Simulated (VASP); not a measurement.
# NaLiICl (P4/mmm) in VASP: single point with PBEsol

Aim: the single point of NaLiICl with PBEsol.

Program: VASP 6.6.1. These are calculated values, not measurements. Logs are shortened: lines on timing, memory, paths and dates and some standing lists are left out, and cuts for length are marked.

## (1) The cell of the first run

Symmetry: P4/mmm, No. 123, tetragonal system. The conventional cell has a = 4.030 Å, b = 4.030 Å, c = 6.075 Å, α = 90.00°, β = 90.00°, γ = 90.00°. Within 3.8 Å of Na (site symmetry 4/mmm) lie 4 Cl at 2.85 Å and 2 I at 3.04 Å. Li (site symmetry 4/mmm) has 4 I at 2.85 Å and 2 Cl at 3.04 Å within 3.8 Å. Within 3.8 Å of I (site symmetry 4/mmm) lie 4 Li at 2.85 Å and 2 Na at 3.04 Å. Within 3.8 Å of Cl (site symmetry 4/mmm) lie 4 Na at 2.85 Å and 2 Li at 3.04 Å.

## (2) Single point, PBEsol

File INCAR:

```
SYSTEM = NaLiICl
PREC = Accurate
ENCUT = 520
EDIFF = 1E-6
ISMEAR = 0
SIGMA = 0.05
LREAL = .False.
LASPH = .True.
NELM = 100
ALGO = Normal
ISIF = 2
LWAVE = .False.
LCHARG = .False.
GGA = PS
NBANDS = 20
```

File KPOINTS:

```
regular mesh
0
Gamma
  6 6 4
  0 0 0
```

File POSCAR:

```
NaLiICl
1.0
    4.0304575563      0.0000000000      0.0000000000
    0.0000000000      4.0304575563      0.0000000000
    0.0000000000      0.0000000000      6.0750998559
Na Li I Cl
1 1 1 1
Direct
    0.5000000000      0.5000000000      0.5000000000
    0.0000000000      0.0000000000      0.0000000000
    0.5000000000      0.5000000000      0.0000000000
    0.0000000000      0.0000000000      0.5000000000
```

Potentials or basis: VASP PAW PBE potentials, release 64 (Na_pv, Li_sv, I, Cl).

Run with:

```console
cat potpaw_PBE.64/Na_pv/POTCAR potpaw_PBE.64/Li_sv/POTCAR potpaw_PBE.64/I/POTCAR potpaw_PBE.64/Cl/POTCAR > POTCAR
mpirun -np 1 vasp_std > vasp.out
```

OUTCAR:

```text
SYSTEM = NaLiICl
   PREC = Accurate
   ENCUT = 520
   EDIFF = 1E-6
   ISMEAR = 0
   LREAL = .False.
   LASPH = .True.
   NELM = 100
   ISIF = 2
   GGA = PS

 ion  position               nearest neighbor table
   1  0.500  0.500  0.500-   3 3.04   3 3.04
   2  0.000  0.000  0.000-   3 2.85   3 2.85   3 2.85   3 2.85
   3  0.500  0.500  0.000-   2 2.85   2 2.85   2 2.85   2 2.85   1 3.04   1 3.04
   4  0.000  0.000  0.500-

  LATTYP: Found a simple tetragonal cell.
 ALAT       =     4.0304575563
 C/A-ratio  =     1.5072978120

  Lattice vectors:

 A1 = (   4.0304575563,   0.0000000000,   0.0000000000)
 A2 = (   0.0000000000,   4.0304575563,   0.0000000000)
 A3 = (   0.0000000000,   0.0000000000,   6.0750998559)

Analysis of symmetry for initial positions (statically):
=====================================================================
 Subroutine PRICEL returns:
 Original cell was already a primitive cell.

 Routine SETGRP: Setting up the symmetry group for a
 simple tetragonal supercell.

 Subroutine GETGRP returns: Found 16 space group operations
 (whereof 16 operations were pure point group operations)
 out of a pool of 16 trial point group operations.

The static configuration has the point symmetry D_4h.

Analysis of symmetry for dynamics (positions and initial velocities):
=====================================================================
 Subroutine PRICEL returns:
 Original cell was already a primitive cell.

 Routine SETGRP: Setting up the symmetry group for a
 simple tetragonal supercell.

 Subroutine GETGRP returns: Found 16 space group operations
 (whereof 16 operations were pure point group operations)
 out of a pool of 16 trial point group operations.

The dynamic configuration has the point symmetry D_4h.

 Subroutine INISYM returns: Found 16 space group operations
 (whereof 16 operations are pure point group operations),
 and found     1 'primitive' translations

----------------------------------------------------------------------------------------

                                     Primitive cell

  volume of cell :      98.6875

  direct lattice vectors                    reciprocal lattice vectors
     4.030457556  0.000000000  0.000000000     0.248110788  0.000000000  0.000000000
     0.000000000  4.030457556  0.000000000     0.000000000  0.248110788  0.000000000
     0.000000000  0.000000000  6.075099856     0.000000000  0.000000000  0.164606348

  length of vectors
     4.030457556  4.030457556  6.075099856     0.248110788  0.248110788  0.164606348
[... 81 lines left out ...]
   LSORBIT =      F    spin-orbit coupling
   LASPH  =      T    aspherical Exc in radial PAW
   ENCUT  =  520.0 eV  38.22 Ry    6.18 a.u.   7.49  7.49 11.30*2*pi/ulx,y,z
   NELM   =    100;   NELMIN=  2; NELMDL= -5     # of ELM steps
   EDIFF  = 0.1E-05   stopping-criterion for ELM
   LREAL  =      F    real-space projection
   EDIFFG = 0.1E-04   stopping-criterion for IOM
   NSW    =      0    number of steps for IOM
   IBRION =     -1    ionic relax: 0-MD 1-quasi-New 2-CG
   NFREE  =      0    steps in history (QN), initial steepest desc. (CG)
   ISIF   =      2    stress and relaxation
   ISYM   =      2    0-nonsym 1-usesym 2-fastsym
   POTIM  = 0.5000    time-step for ionic-motion
   TEBEG  =    0.0;   TEEND  =   0.0 temperature during run
   PSTRESS=    0.0 pullay stress
   NELECT =      24.0000    total number of electrons
   NUPDOWN=      -1.0000    fix difference up-down
   EMIN   =  10.00;   EMAX   =-10.00  energy-range for DOS
   EFERMI =   0.00;   METHOD = LEGACY
   ISMEAR =     0;   SIGMA  =   0.05  broadening in eV -4-tet -1-fermi 0-gaus
   EFERMI_NEDOS =   21; number of points for ismear=-14 and -15
   IALGO  =     38    algorithm
   IMIX   =      4    mixing-type and parameters
     AMIX     =   0.40;   BMIX     =  1.00
     AMIX_MAG =   1.60;   BMIX_MAG =  1.00
  volume/ion in A,a.u.               =      24.67       166.49
  Fermi-wavevector in a.u.,A,eV,Ry     =   1.021860  1.931035 14.207162  1.044197
  Thomas-Fermi vector in A             =   2.155507
   LORBIT       =      0    0 simple, 1 ext, 2 COOP (PROOUT), +10 PAW based schemes
   GGA     = PS    functional components
   LHFCALC =     F    Hartree Fock is set to
   AEXX    =    0.0000 exact exchange contribution
   IVDW    =     0    specifies the selected vdW correction
   LEPSILON=     F    determine dielectric tensor
   LRPA    =     F    only Hartree local field effects (RPA)
 non-spin polarized calculation
 Gauss-broadening in eV      SIGMA  =   0.05
  energy-cutoff  :      520.00
  volume of cell :       98.69
 maximum number of plane-waves:      2695
 NGX is ok and might be reduce to    30
   NGX = 15   NGY = 15   NGZ = 23

 number of electron      23.9999991 magnetization

 Free energy of the ion-electron system (eV)
  ---------------------------------------------------
  ext. energy  EPLUGINS =         0.00000000
  ---------------------------------------------------
  free energy    TOTEN  =       -12.95780870 eV

  energy without entropy =      -12.95780870  energy(sigma->0) =      -12.95780870

 E-fermi :   1.4030     XC(G=0):  -8.3244

 val. band max:        1.1203685165   @ k =   0.5000   0.0000   0.5000
 cond. band min:       5.3077514294   @ k =   0.0000   0.0000   0.0000
 fundamental gap:      4.1873829129
 Fermi energy:         1.4029878310

 k-point     1 :       0.0000    0.0000    0.0000
  band No.  band energies     occupation
      1     -43.3196      2.00000
      2     -20.6001      2.00000
      3     -20.5507      2.00000
      4     -20.5507      2.00000
      5     -12.0482      2.00000
      6     -10.3148      2.00000
[... 541 lines left out ...]
     19      10.9044      0.00000
     20      11.2914      0.00000

 [... further k-points ...]
[... 5 lines left out ...]
  --------------------------------------------------------------------------------------
  -------------------------------------------------------------------------------------
  Total        0.0229185      0.0229185     -0.0038113      0.0000000      0.0000000      0.0000000
  in kB        0.3720794      0.3720794     -0.0618760      0.0000000      0.0000000      0.0000000
  external PRESSURE =       0.2274276 kB  Pullay stress =       0.0000000 kB

 VOLUME and BASIS-vectors are now :
 -----------------------------------------------------------------------------
  energy-cutoff  :      520.00
  volume of cell :       98.69
      direct lattice vectors                 reciprocal lattice vectors
     4.030457556  0.000000000  0.000000000     0.248110788  0.000000000  0.000000000
     0.000000000  4.030457556  0.000000000     0.000000000  0.248110788  0.000000000
     0.000000000  0.000000000  6.075099856     0.000000000  0.000000000  0.164606348

 POSITION                                       TOTAL-FORCE (eV/Angst)
 -----------------------------------------------------------------------------------
      2.01523      2.01523      3.03755         0.000000      0.000000      0.000000
      0.00000      0.00000      0.00000         0.000000      0.000000      0.000000
      2.01523      2.01523      0.00000         0.000000      0.000000      0.000000
      0.00000      0.00000      3.03755         0.000000      0.000000      0.000000
 -----------------------------------------------------------------------------------
    total drift:                                0.000000      0.000000      0.000000

  FREE ENERGIE OF THE ION-ELECTRON SYSTEM (eV)
  ---------------------------------------------------
  free  energy   TOTEN  =       -12.9578087033 eV

  energy  without entropy=      -12.9578087033  energy(sigma->0) =      -12.95780870
```

stdout:

```text
POSCAR found type information on POSCAR NaLiI Cl
 POSCAR found :  4 types and       4 ions
 scaLAPACK will be used
 -----------------------------------------------------------------------------
|                                                                             |
|                                                                             |
|     You enforced a specific xc type in the INCAR file but a different       |
|     I HOPE YOU KNOW WHAT YOU ARE DOING!                                     |
|                                                                             |
 -----------------------------------------------------------------------------

 LDA part: xc-table for (Slater+PW92), standard interpolation
 POSCAR, INCAR and KPOINTS ok, starting setup
 FFT: planning ... GRIDC
 FFT: planning ... GRID_SOFT
 FFT: planning ... GRID
 WAVECAR not read
 entering main loop
```

Wall time 66 s (1 thread of Intel Xeon 8259CL, shared host); peak memory 0.23 GiB.

What came out:

- Free energy: -12.9578 eV
- Band gap on the k mesh: 4.19 eV (least direct gap 4.49 eV)

Caveat: the cutoff is under 1.25 times the usual one of these potentials, so pressure, stress and relaxed cells hold a basis-set (Pulay) error; the PAW data sets were made with another functional, which shifts forces and pressure a little; spin-orbit coupling is left out, which moves the levels of the heavy elements.
